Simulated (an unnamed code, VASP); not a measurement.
# Cross-check of Al36Ga13N48 (start site: Ga_i (6-fold void)) between VASP and the unnamed code, part 2 of 3

Wanted: the spread between two codes on one cell, functional and k mesh. Of the first pair: The cell is taken from a series of runs on this material, whose earlier steps may have relaxed, scaled, displaced or heated it; both programs get it as it stands.

VASP 6.6.1 and the unnamed code.

So far. Step 3 (VASP: single point, PBEsol, pair 1): The run ends at a pressure of 1.61 GPa, with forces up to 0.041 eV/Å.

## (5) the unnamed code: relaxation, PBEsol

Level of this step: the unnamed code beside VASP: Kohn-Sham DFT, plane waves, PBEsol (unnamed code).

The two programs are compared at the cell with which this relaxation starts, whose forces are those of its first step.

The structure compared here is the start of the unnamed-code relaxation; VASP solves that cell, so the two are compared at the walk's first step.

The input, input.yaml:

```yaml
crystal:
  lattice:
    - [10.08692036, 0.0, 0.00025278]
    - [0.0, 9.39015678, 0.0]
    - [-0.00644816, 0.0, 10.83601904]
  atoms:
    - { symbol: Al, position: [0.25011429, 0.16666667, 0.08366547] }
    - { symbol: Al, position: [0.00045975, 0.16666667, 0.41740262] }
    - { symbol: Al, position: [0.00054363, 0.0, 0.16584607] }
    - { symbol: Ga, position: [0.24970976, 0.0, 0.33310101] }
    - { symbol: "N", position: [0.05558729, 0.0, 0.33316331] }
    - { symbol: "N", position: [0.06122767, 0.16666667, 0.08357752] }
    - { symbol: "N", position: [0.31256195, 0.16666667, 0.42009678] }
    - { symbol: "N", position: [0.31159516, 0.0, 0.16314772] }
    - { symbol: Al, position: [0.25011429, 0.16666667, 0.58366547] }
    - { symbol: Al, position: [0.00045975, 0.16666667, 0.91740262] }
    - { symbol: Al, position: [0.00054363, 0.0, 0.66584607] }
    - { symbol: Ga, position: [0.24970976, 0.0, 0.83310101] }
    - { symbol: "N", position: [0.05558729, 0.0, 0.83316331] }
    - { symbol: "N", position: [0.06122767, 0.16666667, 0.58357752] }
    - { symbol: "N", position: [0.31256195, 0.16666667, 0.92009678] }
    - { symbol: "N", position: [0.31159516, 0.0, 0.66314772] }
    - { symbol: Al, position: [0.25011429, 0.5, 0.08366547] }
    - { symbol: Al, position: [0.00045975, 0.5, 0.41740262] }
    - { symbol: Al, position: [0.00054363, 0.33333333, 0.16584607] }
    - { symbol: Ga, position: [0.24970976, 0.33333333, 0.33310101] }
    - { symbol: "N", position: [0.05558729, 0.33333333, 0.33316331] }
    - { symbol: "N", position: [0.06122767, 0.5, 0.08357752] }
    - { symbol: "N", position: [0.31256195, 0.5, 0.42009678] }
    - { symbol: "N", position: [0.31159516, 0.33333333, 0.16314772] }
    - { symbol: Al, position: [0.25011429, 0.5, 0.58366547] }
    - { symbol: Al, position: [0.00045975, 0.5, 0.91740262] }
    - { symbol: Al, position: [0.00054363, 0.33333333, 0.66584607] }
    - { symbol: Ga, position: [0.24970976, 0.33333333, 0.83310101] }
    - { symbol: "N", position: [0.05558729, 0.33333333, 0.83316331] }
    - { symbol: "N", position: [0.06122767, 0.5, 0.58357752] }
    - { symbol: "N", position: [0.31256195, 0.5, 0.92009678] }
    - { symbol: "N", position: [0.31159516, 0.33333333, 0.66314772] }
    - { symbol: Al, position: [0.25011429, 0.83333333, 0.08366547] }
    - { symbol: Al, position: [0.00045975, 0.83333333, 0.41740262] }
    - { symbol: Al, position: [0.00054363, 0.66666667, 0.16584607] }
    - { symbol: Ga, position: [0.24970976, 0.66666667, 0.33310101] }
    - { symbol: "N", position: [0.05558729, 0.66666667, 0.33316331] }
    - { symbol: "N", position: [0.06122767, 0.83333333, 0.08357752] }
    - { symbol: "N", position: [0.31256195, 0.83333333, 0.42009678] }
    - { symbol: "N", position: [0.31159516, 0.66666667, 0.16314772] }
    - { symbol: Al, position: [0.25011429, 0.83333333, 0.58366547] }
    - { symbol: Al, position: [0.00045975, 0.83333333, 0.91740262] }
    - { symbol: Al, position: [0.00054363, 0.66666667, 0.66584607] }
    - { symbol: Ga, position: [0.24970976, 0.66666667, 0.83310101] }
    - { symbol: "N", position: [0.05558729, 0.66666667, 0.83316331] }
    - { symbol: "N", position: [0.06122767, 0.83333333, 0.58357752] }
    - { symbol: "N", position: [0.31256195, 0.83333333, 0.92009678] }
    - { symbol: "N", position: [0.31159516, 0.66666667, 0.66314772] }
    - { symbol: Al, position: [0.75011429, 0.16666667, 0.08366547] }
    - { symbol: Al, position: [0.50045975, 0.16666667, 0.41740262] }
    - { symbol: Al, position: [0.50054363, 0.0, 0.16584607] }
    - { symbol: Ga, position: [0.74970976, 0.0, 0.33310101] }
    - { symbol: "N", position: [0.55558729, 0.0, 0.33316331] }
    - { symbol: "N", position: [0.56122767, 0.16666667, 0.08357752] }
    - { symbol: "N", position: [0.81256195, 0.16666667, 0.42009678] }
    - { symbol: "N", position: [0.81159516, 0.0, 0.16314772] }
    - { symbol: Al, position: [0.75011429, 0.16666667, 0.58366547] }
    - { symbol: Al, position: [0.50045975, 0.16666667, 0.91740262] }
    - { symbol: Al, position: [0.50054363, 0.0, 0.66584607] }
    - { symbol: Ga, position: [0.74970976, 0.0, 0.83310101] }
    - { symbol: "N", position: [0.55558729, 0.0, 0.83316331] }
    - { symbol: "N", position: [0.56122767, 0.16666667, 0.58357752] }
    - { symbol: "N", position: [0.81256195, 0.16666667, 0.92009678] }
    - { symbol: "N", position: [0.81159516, 0.0, 0.66314772] }
    - { symbol: Al, position: [0.75011429, 0.5, 0.08366547] }
    - { symbol: Al, position: [0.50045975, 0.5, 0.41740262] }
    - { symbol: Al, position: [0.50054363, 0.33333333, 0.16584607] }
    - { symbol: Ga, position: [0.74970976, 0.33333333, 0.33310101] }
    - { symbol: "N", position: [0.55558729, 0.33333333, 0.33316331] }
    - { symbol: "N", position: [0.56122767, 0.5, 0.08357752] }
    - { symbol: "N", position: [0.81256195, 0.5, 0.42009678] }
    - { symbol: "N", position: [0.81159516, 0.33333333, 0.16314772] }
    - { symbol: Al, position: [0.75011429, 0.5, 0.58366547] }
    - { symbol: Al, position: [0.50045975, 0.5, 0.91740262] }
    - { symbol: Al, position: [0.50054363, 0.33333333, 0.66584607] }
    - { symbol: Ga, position: [0.74970976, 0.33333333, 0.83310101] }
    - { symbol: "N", position: [0.55558729, 0.33333333, 0.83316331] }
    - { symbol: "N", position: [0.56122767, 0.5, 0.58357752] }
    - { symbol: "N", position: [0.81256195, 0.5, 0.92009678] }
    - { symbol: "N", position: [0.81159516, 0.33333333, 0.66314772] }
    - { symbol: Al, position: [0.75011429, 0.83333333, 0.08366547] }
    - { symbol: Al, position: [0.50045975, 0.83333333, 0.41740262] }
    - { symbol: Al, position: [0.50054363, 0.66666667, 0.16584607] }
    - { symbol: Ga, position: [0.74970976, 0.66666667, 0.33310101] }
    - { symbol: "N", position: [0.55558729, 0.66666667, 0.33316331] }
    - { symbol: "N", position: [0.56122767, 0.83333333, 0.08357752] }
    - { symbol: "N", position: [0.81256195, 0.83333333, 0.42009678] }
    - { symbol: "N", position: [0.81159516, 0.66666667, 0.16314772] }
    - { symbol: Al, position: [0.75011429, 0.83333333, 0.58366547] }
    - { symbol: Al, position: [0.50045975, 0.83333333, 0.91740262] }
    - { symbol: Al, position: [0.50054363, 0.66666667, 0.66584607] }
    - { symbol: Ga, position: [0.74970976, 0.66666667, 0.83310101] }
    - { symbol: "N", position: [0.55558729, 0.66666667, 0.83316331] }
    - { symbol: "N", position: [0.56122767, 0.83333333, 0.58357752] }
    - { symbol: "N", position: [0.81256195, 0.83333333, 0.92009678] }
    - { symbol: "N", position: [0.81159516, 0.66666667, 0.66314772] }
    - { symbol: Ga, position: [0.404496, 0.166667, 0.25014] }
  host:
    repeats: [2, 3, 2]
    atoms:
      - { symbol: Al, position: [0.50022857, 0.5, 0.16733093] }
      - { symbol: Al, position: [0.00091951, 0.5, 0.83480524] }
      # ... 6 more atoms of the perfect host
total_charge: 2
basis:
  ecutwfc: 420
  xc_grid: 2
hamiltonian:
  xc: pbesol
kpoints:
  mp_grid: { grid: [1, 1, 1], shift: [0.25, 0.25, 0.25] }
magnetization:
  spin_polarized: true
  initial_magnetization: 1
  spin_locking: { lock_magnetization: hard }
scf:
  occupations: { method: fixed }
  max_iter: 80
output:
  forces: true
  charged_corrections:
    epsilon: [4.99, 4.79, 4.8]
    static_epsilon: [9.98, 8.63, 8.67]
    defect_position: [0.404496, 0.166667, 0.25014]
relax:
  f_tol: 0.02
  max_steps: 80
  random_displacement: { amplitude: 0.05, seed: 1191 }
checkpoint:
  write: "../qp2_M1.relax.run"
  compress: false
  write_wavefunctions: true
  write_every: 100000
```

Launch:

```
$ dft run input.yaml --threads 4 --pin off --max-ram 14131MiB --backend cpu --events-out ev --progress --plain --runs-dir out
```

Numbers of over 12 decimals in the logs are rounded to 6 here.

What it wrote:

```text
[...]
Crystal: 97 atoms, lattice volume = 1026.364 Å³
Basis set: ecut = 420 eV, 20007 PW (Γ), exchange–correlation on 144×128×150 points (8 copies of the dense FFT grid, shifted against one another)
Bands: 355, of which v1, the nominal top of the filled ones, is band 258 counted from 1 (257 counted from 0)
Symmetry: 1 space group operations
k-points: 1
[...]
Starting moments: Σ|m| = 1 μB on 97 of 97 sites
[...]
- { symbol: Ga, position: [0.748104, 0.666201, 0.332583] }
[...]
- { symbol: Al, position: [0.749650, 0.832038, 0.584924] }
    - { symbol: Al, position: [0.501069, 0.831732, 0.915619] }
    - { symbol: Al, position: [0.501180, 0.666206, 0.666557] }
    - { symbol: Ga, position: [0.750460, 0.666176, 0.832628] }
    - { symbol: N, position: [0.556566, 0.666215, 0.832611] }
    - { symbol: N, position: [0.560984, 0.832541, 0.584113] }
    - { symbol: N, position: [0.813932, 0.832706, 0.919201] }
    - { symbol: N, position: [0.812133, 0.666172, 0.663531] }
    - { symbol: Ga, position: [0.379292, 0.166127, 0.251637] }
```

Wall time 4.2 min (4 threads of Arm Neoverse V1, shared host); peak memory 3.9 GiB.

## (6) VASP: single point, PBEsol, start cell, pair 2

The same cell, functional and mesh now go to VASP, with its own data sets.

The input, INCAR:

```
SYSTEM = Al36Ga13N48
PREC = Accurate
ENCUT = 520
EDIFF = 1E-06
NELM = 200
ISMEAR = 0
SIGMA = 0.01
LREAL = Auto
ALGO = Normal
GGA = PS
NELECT = 515
NBANDS = 328
ISPIN = 2
MAGMOM = -0 -0 -0 0 0 0 0 0 -0 0 0 0 0 0 0 0 0 0 0 0 0 0 0 0 0 0 0 -0 0 0 0 0 0 -0 0 0 -0 0 -0 0 0 0 0 -0 0 -0 -0 0 0.12 -0 0 0.04 0.05 0 0 0 0 -0 0 -0 0.05 0 0 0 0 0 0.01 -0 0 0 0 0 0 0.06 0.06 -0 -0 0 0 0.01 0 0.06 0 0.01 -0 0 0 0 0 0 0 0.01 0 0 0 0 0
LORBIT = 11
LWAVE = .FALSE.
LCHARG = .FALSE.
ISIF = 2
ISYM = 0
NUPDOWN = 1
LASPH = .TRUE.
GGA_COMPAT = .FALSE.
NCORE = 2
```

The input, POSCAR:

```
Al36Ga13N48
1.0
   10.0869203595      0.0000000000      0.0002527838
    0.0000000000      9.3901567821      0.0000000000
   -0.0064481587      0.0000000000     10.8360190400
Al Ga N
36 13 48
Direct
    0.2516380383      0.1616082708      0.0834117573
    0.0010206424      0.1643800030      0.4215371646
    0.0007547633      0.9964550113      0.1624087963
    0.2503507274      0.1614474641      0.5827786655
[... 2 atom lines left out ...]
    0.2494507672      0.4997953824      0.0790958321
[... 1 atom line left out ...]
    0.9986798458      0.3300714857      0.1626370651
[... 3 atom lines left out ...]
    0.2542322506      0.8303751663      0.0835066578
[... 5 atom lines left out ...]
    0.7523715492      0.1670530148      0.0877610873
    0.4994510242      0.1698125002      0.4210045894
    0.4980793087      0.9972944009      0.1690900585
[... 1 atom line left out ...]
    0.5034169557      0.1645769113      0.9141740807
[... 2 atom lines left out ...]
    0.5009107453      0.4958316573      0.4202432057
    0.5020495850      0.3328668597      0.1614693628
[... 2 atom lines left out ...]
    0.5049008185      0.3358675551      0.6659801300
[... 1 atom line left out ...]
    0.5046298276      0.8324956847      0.4197914770
    0.4969753723      0.6630640089      0.1665592655
[... 1 atom line left out ...]
    0.5037751347      0.8313352142      0.9203654605
[... 1 atom line left out ...]
    0.2532652439      0.0022592807      0.3356532473
[... 1 atom line left out ...]
    0.2480082237      0.3383254480      0.3328394214
[... 3 atom lines left out ...]
    0.7466863087      0.0039974838      0.3319288418
[... 1 atom line left out ...]
    0.7523560543      0.3310565598      0.3364684764
[... 3 atom lines left out ...]
    0.4031312707      0.1707722285      0.2527886934
    0.0582809043      0.9969887617      0.3303020467
    0.0594080758      0.1669973182      0.0878591094
    0.3161443378      0.1630230501      0.4205475338
    0.3162955083      0.0016262774      0.1635509350
[... 2 atom lines left out ...]
    0.3087385686      0.1697005744      0.9214030465
    0.3085222425      0.9970954692      0.6605434140
    0.0600464283      0.3351324236      0.3344428252
[... 1 atom line left out ...]
    0.3105255653      0.4982019053      0.4161880380
    0.3073532616      0.3360837389      0.1632825948
[... 2 atom lines left out ...]
    0.3143192853      0.5047312958      0.9214411223
    0.3115119182      0.3281251923      0.6621906282
[... 2 atom lines left out ...]
    0.3105033022      0.8376957044      0.4182713682
    0.3118229554      0.6657888835      0.1676939815
[... 2 atom lines left out ...]
    0.3129868528      0.8289290776      0.9226598666
[... 1 atom line left out ...]
    0.5539020300      0.0049855398      0.3327559659
    0.5621512634      0.1710332465      0.0860747747
    0.8089793115      0.1635630837      0.4218083677
    0.8152598392      0.9988332463      0.1602116893
[... 1 atom line left out ...]
    0.5620993323      0.1717649702      0.5825226854
[... 2 atom lines left out ...]
    0.5523597508      0.3303880938      0.3307635728
    0.5578293021      0.5038707137      0.0833951091
[... 1 atom line left out ...]
    0.8129281620      0.3330748434      0.1675870537
[... 5 atom lines left out ...]
    0.5642657494      0.8375386250      0.0836946077
[... 5 atom lines left out ...]
    0.8116289250      0.6698729474      0.6594639421
```

The input, KPOINTS:

```
Points of the shifted mesh
1
Reciprocal
 0.2500000000  0.2500000000  0.2500000000 1
```

The projector-augmented-wave data sets are Al, Ga_d and N (PBE family, release 64).

Launch:

```
$ mpirun -np 8 vasp_std
```

What it wrote:

```text
[banner, memory and clock lines left out]
running    8 mpi-ranks, on    1 nodes
[...]
[... a notice as in an earlier step ...]

 LDA part: xc-table for (Slater+PW92), standard interpolation
 POSCAR, INCAR and KPOINTS ok, starting setup
[...]
entering main loop
       N       E                     dE             d eps       ncg     rms          rms(c)
DAV:   1     0.755425255616E+04    0.75543E+04   -0.18528E+05  1312   0.202E+03
DAV:   2     0.141266778585E+04   -0.61416E+04   -0.57387E+04  1344   0.600E+02
DAV:   3    -0.575531847323E+03   -0.19882E+04   -0.18395E+04  1824   0.252E+02
DAV:   4    -0.816727485551E+03   -0.24120E+03   -0.23776E+03  1848   0.942E+01
DAV:   5    -0.828589928441E+03   -0.11862E+02   -0.11770E+02  1976   0.244E+01BRMIX: very serious problems
 the old and the new charge density differ
 old charge density:   517.00000 new  515.00000
    0.550E+01
DAV:   6    -0.726256045411E+03    0.10233E+03   -0.35042E+02  2416   0.625E+01    0.188E+01
DAV:   7    -0.727811551588E+03   -0.15555E+01   -0.45204E+01  1632   0.145E+01    0.131E+01
DAV:   8    -0.727221561425E+03    0.58999E+00   -0.67082E+00  2088   0.159E+01    0.347E+00
DAV:   9    -0.727055976701E+03    0.16558E+00   -0.98036E-01  2168   0.875E+00    0.145E+00
[...]
DAV:  17    -0.727071150137E+03   -0.57376E-05   -0.62663E-05  1824   0.258E-02    0.722E-03
DAV:  18    -0.727071151562E+03   -0.14243E-05   -0.18175E-05  1408   0.170E-02    0.538E-03
DAV:  19    -0.727071151503E+03    0.59066E-07   -0.17065E-06   976   0.162E-02
   1 F= -.72707115E+03 E0= -.72707115E+03  d E =-.109835E-17  mag=     1.0000
```

From OUTCAR (step 6):

```text
  FREE ENERGIE OF THE ION-ELECTRON SYSTEM (eV)
  ---------------------------------------------------
  free  energy   TOTEN  =      -727.0711515027 eV

  energy  without entropy=     -727.0711515027  energy(sigma->0) =     -727.07115150

 magnetization (x)
# of ion       s       p       d       tot
------------------------------------------
    1       -0.000  -0.001   0.000  -0.001
    2       -0.000   0.000   0.000  -0.000
    3       -0.000  -0.000   0.000  -0.000
    4        0.003   0.005   0.000   0.008
    5        0.000   0.000   0.000   0.001
    6       -0.000   0.000   0.000   0.000
    7        0.003   0.005   0.000   0.008
    8        0.000   0.000   0.000   0.000
    9       -0.000  -0.000   0.000  -0.000
   10        0.000   0.000   0.000   0.000
   11        0.000   0.000   0.000   0.000
   12       -0.000   0.000   0.000   0.000
   13        0.004   0.006   0.000   0.010
[...]
--------------------------------------------------
tot          0.345   0.441   0.008   0.794
```

The run ends at a pressure of 0.98 GPa, with forces up to 7.2 eV/Å.

## (7) Comparison

What differs besides the data sets and the points named for the pairs above, as far as they apply: VASP starts from the moments at which the unnamed code ended; fixed occupations in the unnamed code, narrow Gaussian smearing in VASP. Total energies have different zeros and are not compared.

Forces on 7 of the 97 atoms, those with the largest forces and the largest differences (eV/Å; atoms numbered as in POSCAR):

```
atom        unnamed x, y, z           VASP x, y, z
 Al1  -3.181, 1.005, -2.967  -3.190, 1.008, -2.964
Al20   4.294, -0.352, 5.690   4.311, -0.356, 5.698
Al21  4.451, -3.951, -3.302  4.464, -3.951, -3.313
Al27   3.065, 5.472, -2.549   3.069, 5.488, -2.547
Ga37  -3.511, -3.448, 0.957  -3.532, -3.484, 0.988
Ga39   -2.437, 1.793, 1.384   -2.468, 1.840, 1.397
Ga49  -3.330, 0.442, -0.183  -3.316, 0.444, -0.213
```

The forces differ by 10 meV/Å r.m.s., which is 0.9 % of the r.m.s. force of 1.073 eV/Å (both taken over all components). Moments aren't recorded for both runs of this pair, so they may hold unlike magnetic states. The cell carries a charge of +2 e against a uniform background, so its pressure also hangs on how the neutralising background is counted, and in a defect's cell a gap may be the spacing between its levels.

## (8) the unnamed code: relaxation, PBEsol

This run makes the geometry at which the two programs are then compared.

The structure compared here is the end of the unnamed-code relaxation.

This is the run of step 5 again, met here at its other cell.

(Continued in part 3 of 3.)

[Lines on the potential files, build, host, timing and source positions are cut from VASP's logs without a mark.]

[Logs are printed without paths, hosts, clocks, repeated set-up lines and the standing remarks that a program may print on its own settings, such as how far it seeks lower states.]

[Hosts, paths, dates, database ids (printed as entryN), source tags and the programs' standing remarks are cut or masked in the printed files.]

[VASP runs that did not converge can be left out without a line of their own.]
